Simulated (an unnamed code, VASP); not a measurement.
## Cross-check of BaTe between VASP and the unnamed code

Aim: how closely do two programs agree when they are given the same cell, functional and k mesh? The cell is taken from a series of VASP runs on this material, whose earlier steps may have relaxed, scaled or displaced it; both programs get it as it stands.

Program: the unnamed code. Level of theory: plane waves, with VASP 6.6.1 beside it; relaxation of cell and atoms at LDA and elastic constants at LDA. Results are calculated unless marked as measured.

### Step 1. Set-up

Symmetry: Fm-3m, No. 225, cubic system. The conventional cell has a = 6.896 Å, b = 6.896 Å, c = 6.896 Å, α = 90.00°, β = 90.00°, γ = 90.00°. Nearest to Ba lie 6 Te at 3.45 Å. Nearest to Te lie 6 Ba at 3.45 Å. Farther neighbours and most contacts between anions are not listed.

### Step 2. The unnamed code: relaxation of cell and atoms, LDA

The unnamed code runs on its default PAW (the set named soft_2) files.

The relaxed volume is the usual yardstick between codes: its relative difference is about their pressure difference at one cell divided by the bulk modulus.

The input, input.yaml:

```yaml
crystal:
  lattice:
    - [0.0, 3.4478394096, 3.4478394096]
    - [3.4478394096, 0.0, 3.4478394096]
    - [3.4478394096, 3.4478394096, 0.0]
  atoms:
    - { symbol: Ba, position: [0.0, 0.0, 0.0] }
    - { symbol: Te, position: [0.5, 0.5, 0.5] }
hamiltonian:
  xc: lda
  pseudopotentials: { kind: paw }
kpoints:
  mp_grid: { grid: [6, 6, 6] }
scf:
  occupations: { method: gaussian, width: 0.03 }
relax:
  f_tol: 0.01
  max_steps: 60
  cell: { stress_tol: 0.05 }
output:
  forces: true
  stress: true
```

The run is started by

```sh
$ dft run input.yaml --threads 4 --pin off --max-ram 9216MiB --backend cpu --events-out ev --progress --plain --runs-dir out
```

Numbers of over 12 decimals in the logs are rounded to 6 here.

Output:

```text
Engine: dft, aarch64-unknown-linux-gnu
Pseudopotentials: kind: paw
Pseudopotential: Ba, paw, valence charge 10, recommended cutoff 420 eV (normal), Ba.paw
Pseudopotential: Te, paw, valence charge 16, recommended cutoff 420 eV (normal), Te.paw
Functional definition: SPW92
  exchange = slater_x
  correlation = pw_c
Crystal: 2 atoms, lattice volume = 81.973 Å³
Basis set: ecut = 420 eV, 1639 PW (Γ)
Bands: 17, of which v1, the nominal top of the filled ones, is band 13 counted from 1 (12 counted from 0)
Symmetry: 48 space group operations
Space group: Fm-3m (ITA 225), of the structure as read, at distance tolerance 4.3e-5 Å
k-points: 16 of 216
Non-local potential: Ba, projectors of the file, l = 0: 3, l = 1: 2, l = 2: 2, l = 3: 2
Non-local potential: Te, projectors of the file, l = 0: 2, l = 1: 2, l = 2: 2, l = 3: 2
PAW form: soft (Blöchl's): semilocal exchange-correlation on the pseudo side does not see the compensation charge
PAW frozen core: Ba, regenerated for the run's functional, and the local potential with it (the file was generated under x = pbe(κ = 0.804, μ = 0.219515), c = pbe(β = 0.066725))
PAW frozen core: Te, regenerated for the run's functional, and the local potential with it (the file was generated under x = pbe(κ = 0.804, μ = 0.219515), c = pbe(β = 0.066725))
PAW one-centre angular grid: Ba, 194 points (default); XC on 64 Gauss nodes
PAW one-centre angular grid: Te, 590 points (default); XC on 64 Gauss nodes
Initial density: superposition of atomic densities (neutral atoms: chi_scale 0, normalization atom), corrected by the library's trained network
Initial wavefunctions: pseudopotential atomic-orbital guess
Functional: x = slater, c = lda
SCF iter   1: F=—  HF=-12610.408677 eV  |F-HF|=—  |Δ(HF+E_count)|=         —  Δρ=3.69e-3  dr2=6.41e-3  ethr=1.77e-3  ⟨swp⟩=9.6  Hψ=1808  notcnv=0
preconditioner: auto → none  [insulator: Δε(μ)=1.358 eV  Ē_g=11.192 eV  σ=0.030 eV  W_gap=1.00  n_scr=14 (ndim 8)  ℏωp=15.3 eV  f_vac=0.007  D(μ)=0.00/eV (n_scr^D=0)  ε∞_Penn≈2.9]
SCF iter   2: F=—  HF=-12610.406458 eV  |F-HF|=—  |Δ(HF+E_count)|=   2.22e-3  Δρ=1.74e-3  dr2=1.01e-3  ethr=2.47e-5  ⟨swp⟩=3.2  Hψ=653  notcnv=0
SCF iter   3: F=—  HF=-12610.406438 eV  |F-HF|=—  |Δ(HF+E_count)|=   1.91e-5  Δρ=4.77e-4  dr2=1.54e-4  ethr=3.89e-6  ⟨swp⟩=1.9  Hψ=310  notcnv=0
SCF iter   4: F=—  HF=-12610.406421 eV  |F-HF|=—  |Δ(HF+E_count)|=   1.71e-5  Δρ=5.03e-5  dr2=2.13e-6  ethr=5.91e-7  ⟨swp⟩=3.0  Hψ=480  notcnv=0
SCF iter   5: F=—  HF=-12610.406418 eV  |F-HF|=—  |Δ(HF+E_count)|=   3.76e-6  Δρ=1.50e-5  dr2=2.78e-7  ethr=8.21e-9  ⟨swp⟩=2.0  Hψ=480  notcnv=0
SCF iter   6: F=-12610.406417 eV  HF=-12610.406417 eV  |F-HF|=2.56e-8  |Δ(HF+E_count)|=   1.35e-7  Δρ=4.41e-6  dr2=2.22e-8  ethr=3.85e-10  ⟨swp⟩=5.0  Hψ=1132  notcnv=0
SCF 1 converged in 6 iterations: F = -12610.406417 eV  dr2 = 2.22e-8
  greatest PAW one-centre occupation: 0.999 electrons in one spin orbital (limit 2), on the Te atom at site 1 (counted from 0), in its partial waves of l = 2
relax step   1: F+E_penalty+E_count = -12610.40641745 eV  Δ(F+E_penalty+E_count) = +0.000e0 eV  max|allowed force component| = 1.709e-29 eV/Å  Δτ_max = 0.0000 Å  P = -0.436 GPa  Ω = 81.973 Å³  (6 SCF iters, dr2 threshold 1.00e-7 eV, accepted)
[...]
relax step   2: F+E_penalty+E_count = -12610.40792950 eV  Δ(F+E_penalty+E_count) = -1.512e-3 eV  max|allowed force component| = 7.724e-30 eV/Å  Δτ_max = 0.0000 Å  P = +0.044 GPa  Ω = 80.838 Å³  energy of the carried Pulay correction = +1.018e-4 eV  (4 SCF iters, dr2 threshold 2.00e-7 eV, accepted)
[...]
relax step   3: F+E_penalty+E_count = -12610.40782208 eV  Δ(F+E_penalty+E_count) = +1.074e-4 eV  max|allowed force component| = 6.705e-30 eV/Å  Δτ_max = 0.0000 Å  P = +0.044 GPa  Ω = 80.838 Å³  stress off target by 4.41e-2 GPa  SCF on the basis re-selected at this cell (its energy is not comparable with the rows above)  (5 SCF iters)
basis re-selected at this cell: Δ(F+E_penalty+E_count) = +1.074e-4 eV, ΔP = -0.000 GPa vs the last step (what re-selecting the basis moved, of the pressure what is left beyond the Pulay correction that the steps carried, after the strain that the cell walked since its last selection, with what the two solves' SCF thresholds leave and, on support functions, any second-order correction that the steps lacked; it is no m [...]
SCF converged after 5 iterations
Free energy (F): -12610.407822 eV
Harris-Foulkes:  -12610.407822 eV  (|F-HF|=5.46e-12)
Internal energy: -12610.407822 eV  (E = F + TS)
E sigma→0 (E₀):  -12610.407822 eV
Fermi energy:    7.425535 eV
--- Per-component energies (eV) ---
  E_band       = -324.205539
  E_kinetic    = 352.099709
  E_local      = -1794.601803  (includes V_loc(G=0)·N_el)
  E_nonlocal   = -244.150638
  E_hartree    = 1013.578939
  E_xc         = -291.936995
  E_vxc        = -242.296046  (∫ρ·V_xc dr)
  E_paw        = -9568.422855  (= ΣΔE_a)
  E_vpaw       = -422.414439  (= ΣTr[D̂ρ^β])
  E_aug_tail   = -0.000212  (compensation charges beyond the density's cutoff)
  E_ewald      = -2077.935144
  E_core_change = 0.961177  (= ΣΔE_core)
  E_smearing   = -0.000000  (= −TS)
  E_closure    = 0.000000  (closes the sum)
  Σ components = -12610.407822   (vs F -12610.407822, Δ=0.00e0)
--- Forces (eV/Å), atoms counted from 1 ---
  atom   1  Ba    -0.00000000     0.00000000     0.00000000
  atom   2  Te     0.00000000     0.00000000     0.00000000
  max |Σ_I F_I| component: 1.18e-29 eV/Å
--- Stress (GPa, compression-positive) ---
        0.044102      -0.000000       0.000000
       -0.000000       0.044102      -0.000000
        0.000000      -0.000000       0.044102
  P = ⅓ Tr σ = 0.0441 GPa (0.441 kbar)
--- Relaxed structure (2 steps of the walk, 2 accepted, 1 SCFs on fresh bases) ---
  F+E_penalty+E_count = -12610.40782208 eV   max|allowed force component| = 6.705e-30 eV/Å   (the final SCF, on the basis selected at the relaxed cell)
  cell:  # Å, volume = 80.8377 Å³
    - [0, 3.431847, 3.431847]
    - [3.431847, 0, 3.431847]
    - [3.431847, 3.431847, 0]
  atoms:
    - { symbol: Ba, position: [0, 0, 0] }
    - { symbol: Te, position: [0.5, 0.5, 0.5] }
```

Elapsed: 1.5 s, on 4 threads of Arm Neoverse V1, shared host; peak memory 0.42 GiB.

### Step 3. VASP: relaxation of cell and atoms, LDA

The same cell, functional (in two slightly different forms), mesh and smearing now go to VASP, with its own data sets and cutoff.

Lines of VASP's logs that name or quote its potential files are left out.

The input, INCAR:

```
SYSTEM = BaTe
PREC = Accurate
ENCUT = 500
EDIFF = 1E-07
NELM = 100
ISMEAR = 0
SIGMA = 0.03
LREAL = .FALSE.
ALGO = Normal
GGA = CA
NBANDS = 14
LORBIT = 11
LWAVE = .FALSE.
LCHARG = .FALSE.
KPAR = 4
IBRION = 2
NSW = 50
ISIF = 3
EDIFFG = -0.002
```

The input, POSCAR:

```
BaTe
1.0
    0.0000000000      3.4478394096      3.4478394096
    3.4478394096      0.0000000000      3.4478394096
    3.4478394096      3.4478394096      0.0000000000
Ba Te
1 1
Direct
    0.0000000000      0.0000000000      0.0000000000
    0.5000000000      0.5000000000      0.5000000000
```

The input, KPOINTS:

```
Automatic mesh
0
Gamma
6 6 6
0 0 0
```

Potentials, in the order of the species: Ba_sv and Te (LDA family, release 64).

The run is started by

```sh
$ mpirun -np 4 vasp_std
```

Output:

```text
[banner, memory and clock lines left out]
running    4 mpi-ranks, on    1 nodes
 distrk:  each k-point on    1 cores,    4 groups
 distr:  one band on    1 cores,    1 groups

 POSCAR found type information on POSCAR BaTe
 POSCAR found :  2 types and       2 ions
 LDA part: xc-table for (Slater(with rela. corr.)+CA(PZ))
 , standard interpolation
 POSCAR, INCAR and KPOINTS ok, starting setup
 FFT: planning ... GRIDC
 FFT: planning ... GRID_SOFT
 FFT: planning ... GRID
 WAVECAR not read
 entering main loop
       N       E                     dE             d eps       ncg     rms          rms(c)
DAV:   1     0.821649519081E+02    0.82165E+02   -0.62153E+03   448   0.934E+02
DAV:   2    -0.456963756241E+01   -0.86735E+02   -0.78845E+02   596   0.159E+02
DAV:   3    -0.963494212906E+01   -0.50653E+01   -0.50329E+01   592   0.419E+01
DAV:   4    -0.976742202499E+01   -0.13248E+00   -0.13245E+00   618   0.673E+00
DAV:   5    -0.976875871176E+01   -0.13367E-02   -0.13367E-02   620   0.625E-01    0.404E+00
DAV:   6    -0.963397246256E+01    0.13479E+00   -0.15303E-01   514   0.189E+00    0.262E+00
DAV:   7    -0.961209863286E+01    0.21874E-01   -0.97044E-02   538   0.157E+00    0.736E-01
DAV:   8    -0.961121953405E+01    0.87910E-03   -0.12442E-02   496   0.611E-01    0.156E-01
DAV:   9    -0.961126909168E+01   -0.49558E-04   -0.87620E-04   496   0.182E-01    0.530E-02
DAV:  10    -0.961124080741E+01    0.28284E-04   -0.93987E-05   550   0.613E-02    0.160E-02
DAV:  11    -0.961124350373E+01   -0.26963E-05   -0.37301E-05   520   0.302E-02    0.154E-02
DAV:  12    -0.961124293386E+01    0.56988E-06   -0.27762E-06   490   0.996E-03    0.974E-03
DAV:  13    -0.961124252242E+01    0.41144E-06   -0.79542E-07   538   0.438E-03    0.247E-03
DAV:  14    -0.961124246841E+01    0.54007E-07   -0.32874E-07   502   0.267E-03
   1 F= -.96112425E+01 E0= -.96112425E+01  d E =-.961124E+01
 curvature:   0.00 expect dE= 0.000E+00 dE for cont linesearch  0.000E+00
 trial: gam= 0.00000 g(F)=  0.938E-63 g(S)=  0.172E-06 ort = 0.000E+00 (trialstep = 0.100E+01)
 search vector abs. value=  0.172E-06
 reached required accuracy - stopping structural energy minimisation
```

Hardware: 4 MPI ranks of AMD EPYC 7R43 (Zen 3), shared host.

Parts of OUTCAR (step 3):

```text
ion  position               nearest neighbor table
   1  0.000  0.000  0.000-   2 3.45   2 3.45   2 3.45   2 3.45   2 3.45   2 3.45
   2  0.500  0.500  0.500-   1 3.45   1 3.45   1 3.45   1 3.45   1 3.45   1 3.45

  LATTYP: Found a face centered cubic cell.
 ALAT       =     6.8956788192

 Subroutine GETGRP returns: Found 48 space group operations
 (whereof 48 operations were pure point group operations)

The static configuration has the point symmetry O_h .

 Found     16 irreducible k-points:

   k-points           NKPTS =     16   k-points in BZ     NKDIM =     16   number of bands    NBANDS=     14

   dimension x,y,z NGX =    36 NGY =   36 NGZ =   36
   dimension x,y,z NGXF=    72 NGYF=   72 NGZF=   72

   ENCUT  =  500.0 eV  36.75 Ry    6.06 a.u.   8.89  8.89  8.89*2*pi/ulx,y,z

   NELECT =      16.0000    total number of electrons

 k-points in reciprocal lattice and weights: Automatic mesh
   0.00000000  0.00000000  0.00000000       0.005
   0.16666667  0.00000000  0.00000000       0.037
   0.33333333  0.00000000  0.00000000       0.037
   0.50000000  0.00000000  0.00000000       0.019
   0.16666667  0.16666667  0.00000000       0.028
   0.33333333  0.16666667  0.00000000       0.111
   0.50000000  0.16666667  0.00000000       0.111
  -0.33333333  0.16666667  0.00000000       0.111
  -0.16666667  0.16666667  0.00000000       0.056
[...]
-0.33333333  0.33333333  0.16666667       0.111
  -0.33333333  0.50000000  0.16666667       0.056

 average (electrostatic) potential at core
       1 -35.8239       2 -91.0153

 E-fermi :   2.5681

 k-point     1 :       0.0000    0.0000    0.0000
  band No.  band energies     occupation
    ...
      4      -9.6413      2.00000
      5      -7.3286      2.00000
      6       2.3810      2.00000
      7       2.3810      2.00000
      8       2.3810      2.00000
      9       5.1583      0.00000
     10       5.1583      0.00000
     11       5.1583      0.00000
     12       5.2513      0.00000
     13       5.8761      0.00000
    ...

 k-point     2 :       0.1667    0.0000    0.0000
  band No.  band energies     occupation
    ...
      4      -9.6448      2.00000
      5      -7.0860      2.00000
      6       1.5020      2.00000
      7       1.9552      2.00000
      8       1.9552      2.00000
      9       5.2195      0.00000
     10       5.5154      0.00000
     11       5.5154      0.00000
     12       6.3965      0.00000
     13       6.6996      0.00000
    ...

 k-point     3 :       0.3333    0.0000    0.0000
  band No.  band energies     occupation
    ...
      4      -9.6515      2.00000
      5      -6.6468      2.00000
      6       0.3981      2.00000
      7       1.3661      2.00000
      8       1.3661      2.00000
      9       5.6764      0.00000
     10       6.4270      0.00000
     11       6.4270      0.00000
     12       7.7948      0.00000
     13       8.4510      0.00000
    ...

  Total        0.0015410      0.0015410      0.0015410     -0.0000000      0.0000000     -0.0000000
  in kB        0.0301200      0.0301200      0.0301200     -0.0000000      0.0000000     -0.0000000
  external PRESSURE =       0.0301200 kB  Pullay stress =       0.0000000 kB

  energy-cutoff  :      500.00
  volume of cell :       81.97
      direct lattice vectors                 reciprocal lattice vectors
     0.000000000  3.447839410  3.447839410    -0.145018355  0.145018355  0.145018355
     3.447839410  0.000000000  3.447839410     0.145018355 -0.145018355  0.145018355
     3.447839410  3.447839410  0.000000000     0.145018355  0.145018355 -0.145018355

 POSITION                                       TOTAL-FORCE (eV/Angst)
 -----------------------------------------------------------------------------------
      0.00000      0.00000      0.00000         0.000000      0.000000     -0.000000
      3.44784      3.44784      3.44784         0.000000      0.000000      0.000000
 -----------------------------------------------------------------------------------
    total drift:                                0.000000      0.000000      0.000000

  FREE ENERGIE OF THE ION-ELECTRON SYSTEM (eV)
  ---------------------------------------------------
  free  energy   TOTEN  =        -9.6112424684 eV

  energy  without entropy=       -9.6112424684  energy(sigma->0) =       -9.61124247

 reached required accuracy - stopping structural energy minimisation

 total charge
# of ion       s       p       d       tot
------------------------------------------
    1        2.011   5.596   0.298   7.906
    2        1.350   2.138   0.004   3.493
--------------------------------------------------
tot          3.361   7.735   0.303  11.398

[... 3 further parts left out ...]
```

Harder data sets than Ba_sv exist (the GW ones), and pressures, volumes and forces can shift noticeably with them.

### Step 4. Comparison

Known differences besides the potentials themselves: the two LDA forms differ slightly; both relaxations stop at a tolerance, which leaves soft axes loose, and VASP keeps its plane-wave basis; the data sets hold 26 valence electrons in the unnamed code (default PAW (the set named soft_2) files) and 16 in VASP; the cutoff is 420 eV in the unnamed code and 500 eV in VASP; VASP's log shows a relativistic correction to its local exchange, the unnamed code's none; the unnamed code adds a Pulay correction to the stress that steers its cell, VASP none. Total energies have different zeros and are not compared.

The two programs side by side:

| quantity | unnamed code | VASP | difference |
| --- | --- | --- | --- |
| volume (Å³) | 80.84 | 81.97 | -1.39 % |
| edge a after relaxation, in the typed setting (Å) | 4.853 | 4.876 | -0.46 % |

The walks stopped with 0.04 GPa left in the unnamed code and 0.00 GPa in VASP; each walk ends within a tolerance, so the volume difference is uncertain by about these residues over the bulk modulus, most in soft cells.

A further unnamed-code single point at VASP's end cell gives -0.44 GPa where VASP has 0.00 GPa.

(Part 1 of 2 ends here.)

[Lines on the potential files, build, host, timing and source positions are cut from VASP's logs without a mark.]

[Logs are printed without paths, hosts, clocks, repeated set-up lines and the standing remarks that a program may print on its own settings, such as how far it seeks lower states.]

[Hosts, paths, dates, database ids (printed as entryN), source tags and the programs' standing remarks are cut or masked in the printed files.]
